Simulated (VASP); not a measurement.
# LuZn (Pm-3m) in VASP: notebook

One crystal, LuZn, is run at these levels: PBEsol; tasks: single point, relaxation of cell and atoms.

Everything below comes from runs of VASP 6.6.1. Logs are shortened: lines on timing, memory, paths and dates and some standing lists are left out, and cuts for length are marked.

## (1) The cell of the first run

It takes space group Pm-3m (No. 221, cubic). Conventional cell: a = 3.429 Å, b = 3.429 Å, c = 3.429 Å, α = 90.00°, β = 90.00°, γ = 90.00°. Around Lu (site symmetry m-3m) lie 8 Zn at 2.97 Å. Around Zn (site symmetry m-3m) lie 8 Lu at 2.97 Å.

## (2) Single point, PBEsol (cell and atoms relaxed tightly for response)

Input file INCAR:

```
PREC     = Accurate       # precision mode
ENCUT    = 520            # plane-wave cutoff, eV
EDIFF    = 1E-6           # SCF threshold, eV
ISMEAR   = -1             # smearing method
SIGMA    = 0.15           # smearing width, eV
LREAL    = False          # projectors in reciprocal space
LASPH    = True           # aspherical terms in the spheres
NELM     = 100            # most SCF steps
ALGO     = Normal         # electronic algorithm
ISIF     = 2              # what is computed and relaxed
LWAVE    = False          # write WAVECAR
LCHARG   = True           # write CHGCAR
GGA      = PS             # functional
LELF     = True           # ELF
LVHAR    = True         
NBANDS   = 26             # bands
```

Input file KPOINTS:

```
regular mesh
0
Gamma
  12 12 12
```

Input file POSCAR:

```
LuZn
1.0
    3.4291208635      0.0000000000      0.0000000000
    0.0000000000      3.4291208635      0.0000000000
    0.0000000000      0.0000000000      3.4291208635
Lu Zn
1 1
Direct
    0.0000000000      0.0000000000      0.0000000000
    0.5000000000      0.5000000000      0.5000000000
```

Potentials or basis: VASP PAW PBE potentials, release 64 (Lu, Zn).

On the command line:

```sh
> cat potpaw_PBE.64/Lu/POTCAR potpaw_PBE.64/Zn/POTCAR > POTCAR
> mpirun -np 1 vasp_std > vasp.out
```

OUTCAR:

```text
PREC = Accurate
   ENCUT = 520
   EDIFF = 1E-6
   ISMEAR = -1
   LREAL = False
   LASPH = True
   NELM = 100
   ISIF = 2
   GGA = PS

 ion  position               nearest neighbor table
   1  0.000  0.000  0.000-   2 2.97   2 2.97   2 2.97   2 2.97   2 2.97   2 2.97   2 2.97   2 2.97

   2  0.500  0.500  0.500-   1 2.97   1 2.97   1 2.97   1 2.97   1 2.97   1 2.97   1 2.97   1 2.97

  LATTYP: Found a simple cubic cell.
 ALAT       =     3.4291208635

  Lattice vectors:

 A1 = (   3.4291208635,   0.0000000000,   0.0000000000)
 A2 = (   0.0000000000,   3.4291208635,   0.0000000000)
 A3 = (   0.0000000000,   0.0000000000,   3.4291208635)

Analysis of symmetry for initial positions (statically):
=====================================================================
 Subroutine PRICEL returns:
 Original cell was already a primitive cell.

 Routine SETGRP: Setting up the symmetry group for a
 simple cubic supercell.

 Subroutine GETGRP returns: Found 48 space group operations
 (whereof 48 operations were pure point group operations)
 out of a pool of 48 trial point group operations.

The static configuration has the point symmetry O_h .

Analysis of symmetry for dynamics (positions and initial velocities):
=====================================================================
 Subroutine PRICEL returns:
 Original cell was already a primitive cell.

 Routine SETGRP: Setting up the symmetry group for a
 simple cubic supercell.

 Subroutine GETGRP returns: Found 48 space group operations
 (whereof 48 operations were pure point group operations)
 out of a pool of 48 trial point group operations.

The dynamic configuration has the point symmetry O_h .

 Subroutine INISYM returns: Found 48 space group operations
 (whereof 48 operations are pure point group operations),
 and found     1 'primitive' translations

----------------------------------------------------------------------------------------

                                     Primitive cell

  volume of cell :      40.3226

  direct lattice vectors                    reciprocal lattice vectors
     3.429120864  0.000000000  0.000000000     0.291619934  0.000000000  0.000000000
     0.000000000  3.429120864  0.000000000     0.000000000  0.291619934  0.000000000
     0.000000000  0.000000000  3.429120864     0.000000000  0.000000000  0.291619934

  length of vectors
     3.429120864  3.429120864  3.429120864     0.291619934  0.291619934  0.291619934

  position of ions in fractional coordinates (direct lattice)
     0.000000000  0.000000000  0.000000000
     0.500000000  0.500000000  0.500000000

  ion indices of the primitive-cell ions
   primitive index   ion index
                 1           1
                 2           2

----------------------------------------------------------------------------------------

 KPOINTS: regular mesh

Automatic generation of k-mesh.
 Grid dimensions read from file:
 generate k-points for:   12   12   12

 Generating k-lattice:

  Cartesian coordinates                     Fractional coordinates (reciprocal lattice)
     0.024301661  0.000000000  0.000000000     0.083333333  0.000000000  0.000000000
     0.000000000  0.024301661  0.000000000     0.000000000  0.083333333  0.000000000
     0.000000000  0.000000000  0.024301661     0.000000000  0.000000000  0.083333333

  Length of vectors
     0.024301661  0.024301661  0.024301661

  Shift w.r.t. Gamma in fractional coordinates (k-lattice)
     0.000000000  0.000000000  0.000000000

 Subroutine IBZKPT returns following result:
 ===========================================

 Found     84 irreducible k-points:

 Following reciprocal coordinates:
            Coordinates               Weight
  0.000000  0.000000  0.000000      1.000000
  0.083333  0.000000  0.000000      6.000000
  0.166667  0.000000  0.000000      6.000000
  0.250000  0.000000  0.000000      6.000000
  0.333333  0.000000  0.000000      6.000000
  0.416667  0.000000  0.000000      6.000000
[... 16 lines left out ...]
  0.333333  0.333333  0.000000     12.000000
  0.416667  0.333333  0.000000     24.000000
 [... further k-points ...]
   k-points           NKPTS =     84   k-points in BZ     NKDIM =     84   number of bands    NBANDS=     26
   number of dos      NEDOS =    301   number of ions     NIONS =      2
   total plane-waves  NPLWV =  21952
   dimension x,y,z NGX =    28 NGY =   28 NGZ =   28
   dimension x,y,z NGXF=    56 NGYF=   56 NGZF=   56
   ions per type =               1   1
   NGX,Y,Z   is equivalent  to a cutoff of  13.57, 13.57, 13.57 a.u.
   NGXF,Y,Z  is equivalent  to a cutoff of  27.15, 27.15, 27.15 a.u.
 SYSTEM =  unknown system
   PREC   = accura    normal or accurate (medium, high low for compatibility)
   ISTART =      0    job   : 0-new  1-cont  2-samecut
   ICHARG =      2    charge: 1-file 2-atom 10-const
   ISPIN  =      1    spin polarized calculation?
   LNONCOLLINEAR =      F non collinear calculations
   LSORBIT =      F    spin-orbit coupling
   LASPH  =      T    aspherical Exc in radial PAW
   ENCUT  =  520.0 eV  38.22 Ry    6.18 a.u.   6.38  6.38  6.38*2*pi/ulx,y,z
   NELM   =    100;   NELMIN=  2; NELMDL= -5     # of ELM steps
   EDIFF  = 0.1E-05   stopping-criterion for ELM
   LREAL  =      F    real-space projection
   EDIFFG = 0.1E-04   stopping-criterion for IOM
   NSW    =      0    number of steps for IOM
   IBRION =     -1    ionic relax: 0-MD 1-quasi-New 2-CG
   NFREE  =      0    steps in history (QN), initial steepest desc. (CG)
   ISIF   =      2    stress and relaxation
   ISYM   =      2    0-nonsym 1-usesym 2-fastsym
   POTIM  = 0.5000    time-step for ionic-motion
   TEBEG  =    0.0;   TEEND  =   0.0 temperature during run
   PSTRESS=    0.0 pullay stress
   NELECT =      37.0000    total number of electrons
   NUPDOWN=      -1.0000    fix difference up-down
   EMIN   =  10.00;   EMAX   =-10.00  energy-range for DOS
   EFERMI =   0.00;   METHOD = LEGACY
   ISMEAR =    -1;   SIGMA  =   0.15  broadening in eV -4-tet -1-fermi 0-gaus
   EFERMI_NEDOS =   21; number of points for ismear=-14 and -15
   IALGO  =     38    algorithm
   IMIX   =      4    mixing-type and parameters
     AMIX     =   0.40;   BMIX     =  1.00
     AMIX_MAG =   1.60;   BMIX_MAG =  1.00
  volume/ion in A,a.u.               =      20.16       136.06
  Fermi-wavevector in a.u.,A,eV,Ry     =   1.590838  3.006248 34.433154  2.530765
  Thomas-Fermi vector in A             =   2.689471
   LORBIT       =      0    0 simple, 1 ext, 2 COOP (PROOUT), +10 PAW based schemes
   GGA     = PS    functional components
   LHFCALC =     F    Hartree Fock is set to
   AEXX    =    0.0000 exact exchange contribution
   IVDW    =     0    specifies the selected vdW correction
   LEPSILON=     F    determine dielectric tensor
   LRPA    =     F    only Hartree local field effects (RPA)
 non-spin polarized calculation
  energy-cutoff  :      520.00
  volume of cell :       40.32
 maximum number of plane-waves:      1108
 NGX is ok and might be reduce to    28
   NGX = 13   NGY = 13   NGZ = 13

 number of electron      36.9999988 magnetization

 Free energy of the ion-electron system (eV)
  ---------------------------------------------------
  ext. energy  EPLUGINS =         0.00000000
  ---------------------------------------------------
  free energy    TOTEN  =        -7.27026309 eV

  energy without entropy =       -7.16020483  energy(sigma->0) =       -7.21523396

 E-fermi :   2.7238     XC(G=0): -11.5973

 val. band max:        2.7233773641   @ k =   0.3333   0.2500   0.0833
 cond. band min:       2.7258369019   @ k =   0.1667   0.1667   0.0833
 fundamental gap:      0.0024595378
 Fermi energy:         2.7237572867

 k-point     1 :       0.0000    0.0000    0.0000
  band No.  band energies     occupation
      1     -53.4728      2.00000
      2     -24.0255      2.00000
      3     -24.0255      2.00000
      4     -24.0255      2.00000
      5      -5.3813      2.00000
      6      -4.5742      2.00000
[... 18 lines left out ...]
     25       7.9405      0.00000
     26      11.9163      0.00000

 k-point     2 :       0.0833    0.0000    0.0000
  band No.  band energies     occupation
      1     -53.4721      2.00000
      2     -24.0468      2.00000
      3     -24.0237      2.00000
      4     -24.0237      2.00000
      5      -5.2648      2.00000
      6      -4.5691      2.00000
[... 18 lines left out ...]
     25       8.8997      0.00000
     26      12.4240      0.00000

 k-point     3 :       0.1667    0.0000    0.0000
  band No.  band energies     occupation
      1     -53.4700      2.00000
      2     -24.1047      2.00000
      3     -24.0189      2.00000
      4     -24.0189      2.00000
      5      -4.9266      2.00000
      6      -4.5551      2.00000
[... 18 lines left out ...]
     25       9.9441      0.00000
     26      13.2677      0.00000

 k-point     4 :       0.2500    0.0000    0.0000
  band No.  band energies     occupation
      1     -53.4672      2.00000
      2     -24.1825      2.00000
      3     -24.0124      2.00000
      4     -24.0124      2.00000
      5      -4.5360      2.00000
      6      -4.5206      2.00000
[... 18 lines left out ...]
     25      11.0186      0.00000
     26      13.0024      0.00000
[... 496 lines left out ...]
      1     -53.4560      2.00000
      2     -24.3117      2.00000
      3     -24.1462      2.00000
      4     -23.9852      2.00000
      5      -4.5187      2.00000
      6      -4.4832      2.00000
[... 18 lines left out ...]
     25      11.3920      0.00000
     26      12.8747      0.00000

 k-point    23 :       0.3333    0.3333    0.0000
  band No.  band energies     occupation
      1     -53.4560      2.00000
      2     -24.2325      2.00000
      3     -24.2242      2.00000
      4     -23.9852      2.00000
      5      -4.5464      2.00000
      6      -4.4872      2.00000
[... 18 lines left out ...]
     25      12.0415      0.00000
     26      12.4923      0.00000

 k-point    24 :       0.4167    0.3333    0.0000
  band No.  band energies     occupation
      1     -53.4540      2.00000
      2     -24.2812      2.00000
      3     -24.2207      2.00000
      4     -23.9801      2.00000
      5      -4.5708      2.00000
      6      -4.4920      2.00000
[... 18 lines left out ...]
     25      11.3554      0.00000
     26      12.0848      0.00000

 [... further k-points ...]
[... 5 lines left out ...]
  --------------------------------------------------------------------------------------
  -------------------------------------------------------------------------------------
  Total        0.0715476      0.0715476      0.0715476     -0.0000000      0.0000000     -0.0000000
  in kB        2.8428738      2.8428738      2.8428738     -0.0000000      0.0000000     -0.0000000
  external PRESSURE =       2.8428738 kB  Pullay stress =       0.0000000 kB

 VOLUME and BASIS-vectors are now :
 -----------------------------------------------------------------------------
  energy-cutoff  :      520.00
  volume of cell :       40.32
      direct lattice vectors                 reciprocal lattice vectors
     3.429120864  0.000000000  0.000000000     0.291619934  0.000000000  0.000000000
     0.000000000  3.429120864  0.000000000     0.000000000  0.291619934  0.000000000
     0.000000000  0.000000000  3.429120864     0.000000000  0.000000000  0.291619934

 POSITION                                       TOTAL-FORCE (eV/Angst)
 -----------------------------------------------------------------------------------
      0.00000      0.00000      0.00000         0.000000      0.000000      0.000000
      1.71456      1.71456      1.71456         0.000000      0.000000      0.000000
 -----------------------------------------------------------------------------------
    total drift:                               -0.000000      0.000000      0.000000

  FREE ENERGIE OF THE ION-ELECTRON SYSTEM (eV)
  ---------------------------------------------------
  free  energy   TOTEN  =        -7.2702630934 eV

  energy  without entropy=       -7.1602048323  energy(sigma->0) =       -7.21523396
```

Run time: 41 s. Hardware: 1 thread of Intel Xeon Platinum 8488C (Sapphire Rapids), shared host; peak memory 0.23 GiB.

Results:

```
Free energy            : -7.2703 eV
Pressure               : 0.3 GPa
Band gap on the k mesh : none (metal or under the smearing width)
```

Caveat: the PAW data sets were made with another functional, which shifts forces and pressure a little. Spin-orbit coupling is left out, which matters for the levels of Lu.

## (3) Relaxation of cell and atoms, PBEsol (cell and atoms relaxed tightly for response)

Input file INCAR:

```
SYSTEM = LuZn
PREC = Accurate
ENCUT = 600
EDIFF = 1E-6
ISMEAR = -1
SIGMA = 0.15
LREAL = .False.
LASPH = .True.
NELM = 100
ALGO = Normal
ISIF = 3
LWAVE = .False.
LCHARG = .False.
GGA = PS
IBRION = 2
NSW = 80
EDIFFG = -0.001
```

Input file KPOINTS:

```
regular mesh
0
Gamma
  12 12 12
  0 0 0
```

Input file POSCAR:

```
LuZn
1.0
    3.4307485476      0.0000000000      0.0000000000
    0.0000000000      3.4307485476      0.0000000000
    0.0000000000      0.0000000000      3.4307485476
Lu Zn
1 1
Direct
    0.0000000000      0.0000000000      0.0000000000
    0.5000000000      0.5000000000      0.5000000000
```

Potentials or basis: VASP PAW PBE potentials, release 64 (Lu, Zn).

On the command line:

```sh
> cat potpaw_PBE.64/Lu/POTCAR potpaw_PBE.64/Zn/POTCAR > POTCAR
> mpirun -np 1 vasp_std > vasp.out
```

It took 5.2 min on 1 thread of Intel Xeon Platinum 8488C (Sapphire Rapids), shared host; peak memory 0.27 GiB.

The run converged. Its results:

```
Free energy                            : -7.2708 eV
Relaxed volume                         : 20.24 Å³/atom
Relaxed cell                           : a = 3.434 Å, b = 3.434 Å, c = 3.434 Å, α = 90.00°, β = 90.00°, γ = 90.00°
Space group after relaxing (to 0.05 Å) : Pm-3m (No. 221)
Energy gained by relaxing              : 0.0 meV/atom
Ionic steps                            : 22
Pressure after relaxing                : 0.0 GPa
Band gap on the k mesh                 : none (metal or under the smearing width)
```

Final structure:
```xyz
2
Lattice="3.4337 0.0000 0.0000 0.0000 3.4337 0.0000 0.0000 0.0000 3.4337" Properties=species:S:1:pos:R:3 pbc="T T T"
Lu    0.0000    3.4337    0.0000
Zn    1.7168    1.7168    1.7168
```

Levels at points of the mesh, in eV from the Fermi level:
```csv
k point,band 17,band 18,band 19,band 20,band 21,band 22
"(0.00, 0.00, 0.00)",-4.92,0.10,0.10,5.10,5.10,5.10
"(0.50, 0.00, 0.00)",-4.34,-4.30,0.59,1.73,1.73,5.34
"(0.50, 0.50, 0.00)",-4.10,-0.41,-0.41,-0.15,3.40,3.40
"(0.50, 0.50, 0.50)",-2.05,-2.05,-2.05,0.07,5.31,5.31
```

Caveat: the PAW data sets were made with another functional, which shifts forces and pressure a little. The run has no spin-orbit coupling, so splittings on Lu are missing.
